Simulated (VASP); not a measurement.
# LaSi2Ru3 (P6/mmm) in VASP: notebook

Runs on LaSi2Ru3. Level: r2SCAN. Tasks: single point.

Everything below comes from runs of VASP 6.6.1. Logs are shortened: lines on timing, memory, paths and dates and some standing lists are left out, and cuts for length are marked.

## (1) The cell of the first run

The structure is hexagonal, space group P6/mmm (No. 191). The conventional cell has a = 5.940 Å, b = 5.940 Å, c = 3.274 Å, α = 90.00°, β = 90.00°, γ = 120.00°. La (site symmetry 6/mmm) has 2 La at 3.27 Å and 12 Ru at 3.39 Å and 6 Si at 3.43 Å within 4.3 Å. Within 3.1 Å of Si (site symmetry -6m2) lie 6 Ru at 2.37 Å. Within 3.1 Å of Ru (site symmetry mmm) lie 4 Si at 2.37 Å and 4 Ru at 2.97 Å.

## (2) Single point, r2SCAN

POSCAR reads:

```
LaSi2Ru3
1.0
    5.9395009597      0.0000000000      0.0000000000
   -2.9697504798      5.1437587169      0.0000000000
    0.0000000000      0.0000000000      3.2743954838
La Si Ru
1 2 3
Direct
    0.0000000000      0.0000000000      0.0000000000
    0.3333333333      0.6666666667      0.0000000000
    0.6666666667      0.3333333333      0.0000000000
    0.0000000000      0.5000000000      0.5000000000
    0.5000000000      0.5000000000      0.5000000000
    0.5000000000      0.0000000000      0.5000000000
```

INCAR.step1 reads:

```
PREC = Accurate ; ENCUT = 520
ISMEAR = 0 ; SIGMA = 0.1
LREAL = F ; LASPH = T
NELM = 100 ; NBANDS = 40
GGA = PE ; ALGO = Normal
EDIFF = 1E-4 ; LWAVE = T
LCHARG = F
```

INCAR.step2 reads:

```
PREC = Accurate ; ENCUT = 520
EDIFF = 1E-6 ; ISMEAR = 0
SIGMA = 0.1 ; LREAL = F
LASPH = T ; NELM = 100
ALGO = Normal ; ISIF = 2
LWAVE = F ; LCHARG = F
METAGGA = R2SCAN ; LMIXTAU = T
NBANDS = 40 ; ISTART = 1
```

KPOINTS reads:

```
Automatic mesh
0
Gamma
  9 9 10
```

Potentials or basis: VASP PAW PBE potentials, release 64 (La, Si, Ru_pv).

Command:

```
$ cat potpaw_PBE.64/La/POTCAR potpaw_PBE.64/Si/POTCAR potpaw_PBE.64/Ru_pv/POTCAR > POTCAR
$ cp INCAR.step1 INCAR
$ mpirun -np 1 vasp_std > vasp.out
$ cp INCAR.step2 INCAR
$ mpirun -np 1 vasp_std > vasp.out
```

OUTCAR:

```text
PREC = Accurate
   ENCUT = 520
   EDIFF = 1E-6
   ISMEAR = 0
   LREAL = F
   LASPH = T
   NELM = 100
   ISIF = 2
   METAGGA = R2SCAN
   ISTART = 1

 ion  position               nearest neighbor table
   1  0.000  0.000  0.000-   4 3.39   4 3.39   4 3.39   4 3.39   6 3.39   6 3.39   6 3.39   6 3.39
                             5 3.39   5 3.39   5 3.39   5 3.39
   2  0.333  0.667  0.000-   6 2.37   6 2.37   4 2.37   4 2.37   5 2.37   5 2.37
   3  0.667  0.333  0.000-   6 2.37   6 2.37   4 2.37   4 2.37   5 2.37   5 2.37
   4  0.000  0.500  0.500-   2 2.37   3 2.37   2 2.37   3 2.37   5 2.97   5 2.97   6 2.97   6 2.97
                             1 3.39   1 3.39   1 3.39   1 3.39
   5  0.500  0.500  0.500-   2 2.37   3 2.37   2 2.37   3 2.37   6 2.97   6 2.97   4 2.97   4 2.97
                             1 3.39   1 3.39   1 3.39   1 3.39
   6  0.500  0.000  0.500-   2 2.37   3 2.37   2 2.37   3 2.37   5 2.97   5 2.97   4 2.97   4 2.97
                             1 3.39   1 3.39   1 3.39   1 3.39

  LATTYP: Found a hexagonal cell.
 ALAT       =     5.9395009597
 C/A-ratio  =     0.5512913469

  Lattice vectors:

 A1 = (   5.9395009597,   0.0000000000,   0.0000000000)
 A2 = (  -2.9697504798,   5.1437587169,   0.0000000000)
 A3 = (   0.0000000000,   0.0000000000,   3.2743954838)

Analysis of symmetry for initial positions (statically):
=====================================================================
 Subroutine PRICEL returns:
 Original cell was already a primitive cell.

 Routine SETGRP: Setting up the symmetry group for a
 hexagonal supercell.

 Subroutine GETGRP returns: Found 24 space group operations
 (whereof 24 operations were pure point group operations)
 out of a pool of 24 trial point group operations.

The static configuration has the point symmetry D_6h.

Analysis of symmetry for dynamics (positions and initial velocities):
=====================================================================
 Subroutine PRICEL returns:
 Original cell was already a primitive cell.

 Routine SETGRP: Setting up the symmetry group for a
 hexagonal supercell.

 Subroutine GETGRP returns: Found 24 space group operations
 (whereof 24 operations were pure point group operations)
 out of a pool of 24 trial point group operations.

The dynamic configuration has the point symmetry D_6h.

 Subroutine INISYM returns: Found 24 space group operations
 (whereof 24 operations are pure point group operations),
 and found     1 'primitive' translations

[... 104 lines left out ...]
   EDIFFG = 0.1E-04   stopping-criterion for IOM
   NSW    =      0    number of steps for IOM
   IBRION =     -1    ionic relax: 0-MD 1-quasi-New 2-CG
   NFREE  =      0    steps in history (QN), initial steepest desc. (CG)
   ISIF   =      2    stress and relaxation
   ISYM   =      2    0-nonsym 1-usesym 2-fastsym
   POTIM  = 0.5000    time-step for ionic-motion
   TEBEG  =    0.0;   TEEND  =   0.0 temperature during run
   PSTRESS=    0.0 pullay stress
   NELECT =      61.0000    total number of electrons
   NUPDOWN=      -1.0000    fix difference up-down
   EMIN   =  10.00;   EMAX   =-10.00  energy-range for DOS
   EFERMI =   0.00;   METHOD = LEGACY
   ISMEAR =     0;   SIGMA  =   0.10  broadening in eV -4-tet -1-fermi 0-gaus
   EFERMI_NEDOS =   21; number of points for ismear=-14 and -15
   IALGO  =     38    algorithm
   IMIX   =      4    mixing-type and parameters
     AMIX     =   0.40;   BMIX     =  1.00
     AMIX_MAG =   1.60;   BMIX_MAG =  1.00
  volume/ion in A,a.u.               =      16.67       112.51
  Fermi-wavevector in a.u.,A,eV,Ry     =   1.388239  2.623391 26.221247  1.927207
  Thomas-Fermi vector in A             =   2.512384
   LORBIT       =      0    0 simple, 1 ext, 2 COOP (PROOUT), +10 PAW based schemes
   METAGGA = R2SCAN    functional components
   LHFCALC =     F    Hartree Fock is set to
   AEXX    =    0.0000 exact exchange contribution
   IVDW    =     0    specifies the selected vdW correction
   LEPSILON=     F    determine dielectric tensor
   LRPA    =     F    only Hartree local field effects (RPA)
 non-spin polarized calculation
 Gauss-broadening in eV      SIGMA  =   0.10
  energy-cutoff  :      520.00
  volume of cell :      100.04
 maximum number of plane-waves:      2714
 NGX is ok and might be reduce to    48
   NGX = 23   NGY = 23   NGZ = 13

 number of electron      61.0000010 magnetization

 Free energy of the ion-electron system (eV)
  ---------------------------------------------------
  ext. energy  EPLUGINS =         0.00000000
  ---------------------------------------------------
  free energy    TOTEN  =      -127.74420560 eV

  energy without entropy =     -127.73673089  energy(sigma->0) =     -127.74046824

 E-fermi :  10.4760     XC(G=0): -12.9670

 val. band max:       10.4645497965   @ k =   0.0000   0.0000   0.3000
 cond. band min:      10.5099812368   @ k =   0.1111   0.0000   0.3000
 fundamental gap:      0.0454314403
 Fermi energy:        10.4759912337

 k-point     1 :       0.0000    0.0000    0.0000
  band No.  band energies     occupation
      1     -33.5010      2.00000
      2     -33.2147      2.00000
      3     -33.2147      2.00000
      4     -33.2072      2.00000
      5     -33.1685      2.00000
      6     -33.1685      2.00000
[... 1021 lines left out ...]
     39      13.6560      0.00000
     40      13.6560      0.00000

 [... further k-points ...]

------------------------ aborting loop because EDIFF is reached ----------------------------------------

  FORCE on cell =-STRESS in cart. coord.  units (eV):
  Direction    XX          YY          ZZ          XY          YZ          ZX
  --------------------------------------------------------------------------------------
  -------------------------------------------------------------------------------------
  Total        0.1423671      0.1423671      0.2391918      0.0000000     -0.0000000     -0.0000000
  in kB        2.2801241      2.2801241      3.8308510      0.0000000     -0.0000000     -0.0000000
  external PRESSURE =       2.7970330 kB  Pullay stress =       0.0000000 kB

 VOLUME and BASIS-vectors are now :
 -----------------------------------------------------------------------------
  energy-cutoff  :      520.00
  volume of cell :      100.04
      direct lattice vectors                 reciprocal lattice vectors
     5.939500960  0.000000000  0.000000000     0.168364313  0.097205182  0.000000000
    -2.969750480  5.143758717  0.000000000     0.000000000  0.194410363  0.000000000
     0.000000000  0.000000000  3.274395484     0.000000000  0.000000000  0.305399884

 POSITION                                       TOTAL-FORCE (eV/Angst)
 -----------------------------------------------------------------------------------
      0.00000      0.00000      0.00000        -0.000000      0.000000      0.000000
     -0.00000      3.42917      0.00000         0.000000      0.000000      0.000000
      2.96975      1.71459      0.00000         0.000000     -0.000000      0.000000
     -1.48488      2.57188      1.63720         0.000000      0.000000      0.000000
      1.48488      2.57188      1.63720         0.000000      0.000000      0.000000
      2.96975      0.00000      1.63720         0.000000      0.000000      0.000000
 -----------------------------------------------------------------------------------
    total drift:                               -0.000000     -0.000000     -0.000000

  FREE ENERGIE OF THE ION-ELECTRON SYSTEM (eV)
  ---------------------------------------------------
  free  energy   TOTEN  =      -127.7442055991 eV

  energy  without entropy=     -127.7367308870  energy(sigma->0) =     -127.74046824
```

OUTCAR.step1:

```text
PREC = Accurate
   ENCUT = 520
   ISMEAR = 0
   LREAL = F
[... 1274 lines left out ...]
      2.96975      1.71459      0.00000        -0.000000      0.000000     -0.000000
     -1.48488      2.57188      1.63720         0.000000      0.000000     -0.000000
      1.48488      2.57188      1.63720         0.000000      0.000000     -0.000000
      2.96975      0.00000      1.63720         0.000000      0.000000     -0.000000
 -----------------------------------------------------------------------------------
    total drift:                               -0.000000      0.000000     -0.000000

  FREE ENERGIE OF THE ION-ELECTRON SYSTEM (eV)
  ---------------------------------------------------
  free  energy   TOTEN  =       -47.1486627040 eV

  energy  without entropy=      -47.1380245335  energy(sigma->0) =      -47.14334362
```

OSZICAR.step1:

```text
N       E                     dE             d eps       ncg     rms          rms(c)
DAV:   1     0.620832833374E+03    0.62083E+03   -0.30778E+04  7512   0.211E+03
DAV:   2     0.264794185438E+02   -0.59435E+03   -0.55774E+03  6064   0.477E+02
DAV:   3    -0.443997676685E+02   -0.70879E+02   -0.64585E+02  7880   0.139E+02
DAV:   4    -0.495212494578E+02   -0.51215E+01   -0.49677E+01 10536   0.381E+01
DAV:   5    -0.496929413606E+02   -0.17169E+00   -0.17061E+00  8176   0.542E+00    0.252E+01
DAV:   6    -0.485257652514E+02    0.11672E+01   -0.36429E+01  8224   0.314E+01    0.829E+00
DAV:   7    -0.471956957138E+02    0.13301E+01   -0.91525E+00  8840   0.172E+01    0.642E+00
DAV:   8    -0.471860794936E+02    0.96162E-02   -0.11922E+00  8976   0.526E+00    0.155E+00
DAV:   9    -0.471476905415E+02    0.38389E-01   -0.23679E-01  9472   0.322E+00    0.611E-01
DAV:  10    -0.471485909084E+02   -0.90037E-03   -0.11287E-02  8336   0.573E-01    0.302E-01
DAV:  11    -0.471486884284E+02   -0.97520E-04   -0.30543E-03  9376   0.378E-01    0.783E-02
DAV:  12    -0.471486627040E+02    0.25724E-04   -0.19515E-04  5552   0.108E-01
   1 F= -.47148663E+02 E0= -.47143344E+02  d E =-.106382E-01
```

Run time: 7.5 min. Hardware: 1 thread of Intel Xeon 6975P-C (Granite Rapids), shared host; peak memory 0.44 GiB.

Results:

* Free energy: -127.7442 eV
* Pressure: 0.3 GPa
* Band gap on the k mesh: zero (an odd number of electrons rules out a gap without spin polarisation)

Stress tensor (GPa, compression positive):
```
0.23 0.00 0.00
0.00 0.23 0.00
0.00 0.00 0.38
```

Caveat: the PAW data sets were made with another functional, which shifts forces and pressure a little; spin-orbit coupling is left out, which moves the levels of the heavy elements.

## (3) Single point, r2SCAN

This run uses another cell than the first one, of 16.95 Å³/atom.

POSCAR reads:

```
LaSi2Ru3
1.0
    5.7992682549      0.0000000000      0.0000000000
   -2.8996341274      5.0223136321      0.0000000000
    0.0000000000      0.0000000000      3.4922600000
La Si Ru
1 2 3
Direct
    0.0000000000      0.0000000000      0.0000000000
    0.3333333300      0.6666666700      0.0000000000
    0.6666666700      0.3333333300      0.0000000000
    0.0000000000      0.5000000000      0.5000000000
    0.5000000000      0.5000000000      0.5000000000
    0.5000000000      0.0000000000      0.5000000000
```

INCAR.step1 reads:

```
  PREC = Accurate
  ENCUT = 520
  ISMEAR = 0
  SIGMA = 0.1
  LREAL = False
  LASPH = True
  NELM = 100
  NBANDS = 40
  GGA = PE
  ALGO = Normal
  EDIFF = 1E-4
  LWAVE = True
  LCHARG = False
```

INCAR.step2 reads:

```
  PREC = Accurate
  ENCUT = 520
  EDIFF = 1E-6
  ISMEAR = 0
  SIGMA = 0.1
  LREAL = False
  LASPH = True
  NELM = 100
  ALGO = Normal
  ISIF = 2
  LWAVE = False
  LCHARG = False
  METAGGA = R2SCAN
  LMIXTAU = True
  NBANDS = 40
  ISTART = 1
```

KPOINTS reads:

```
Automatic mesh
0
Gamma
  6 6 6
```

Potentials or basis: VASP PAW PBE potentials, release 64 (La, Si, Ru_pv).

Command:

```
$ cat potpaw_PBE.64/La/POTCAR potpaw_PBE.64/Si/POTCAR potpaw_PBE.64/Ru_pv/POTCAR > POTCAR
$ cp INCAR.step1 INCAR
$ mpirun -np 1 vasp_std > vasp.out
$ cp INCAR.step2 INCAR
$ mpirun -np 1 vasp_std > vasp.out
```

Wall time 4.5 min (1 thread of Intel Xeon 6975P-C (Granite Rapids), shared host); peak memory 0.33 GiB.

Results (log left out):

```yaml
Free_energy: -127.6250 eV
Pressure: -3.0 GPa
Band_gap_on_the_k_mesh: zero (an odd number of electrons rules out a gap without spin polarisation)
```

Stress tensor (GPa, compression positive):
```
-2.66  0.00  0.00
 0.00 -2.66  0.00
 0.00  0.00 -3.58
```

Levels at points of the mesh, in eV from the Fermi level:
```csv
k point,band 28,band 29,band 30,band 31,band 32,band 33
"(0.00, 0.00, 0.00)",-0.45,-0.22,-0.22,0.08,1.08,1.75
"(0.50, 0.00, 0.00)",-1.28,-1.15,-0.23,-0.21,1.11,1.98
"(0.00, 0.00, 0.50)",-0.48,-0.30,-0.30,-0.15,-0.15,0.26
"(0.50, 0.00, 0.50)",-0.95,-0.35,-0.34,-0.15,0.03,0.16
```

Caveat: the PAW data sets were made with another functional, which shifts forces and pressure a little; spin-orbit coupling is left out, which moves the levels of the heavy elements.

The gap in the log of VASP goes by the Fermi energy; the results here count the filled bands.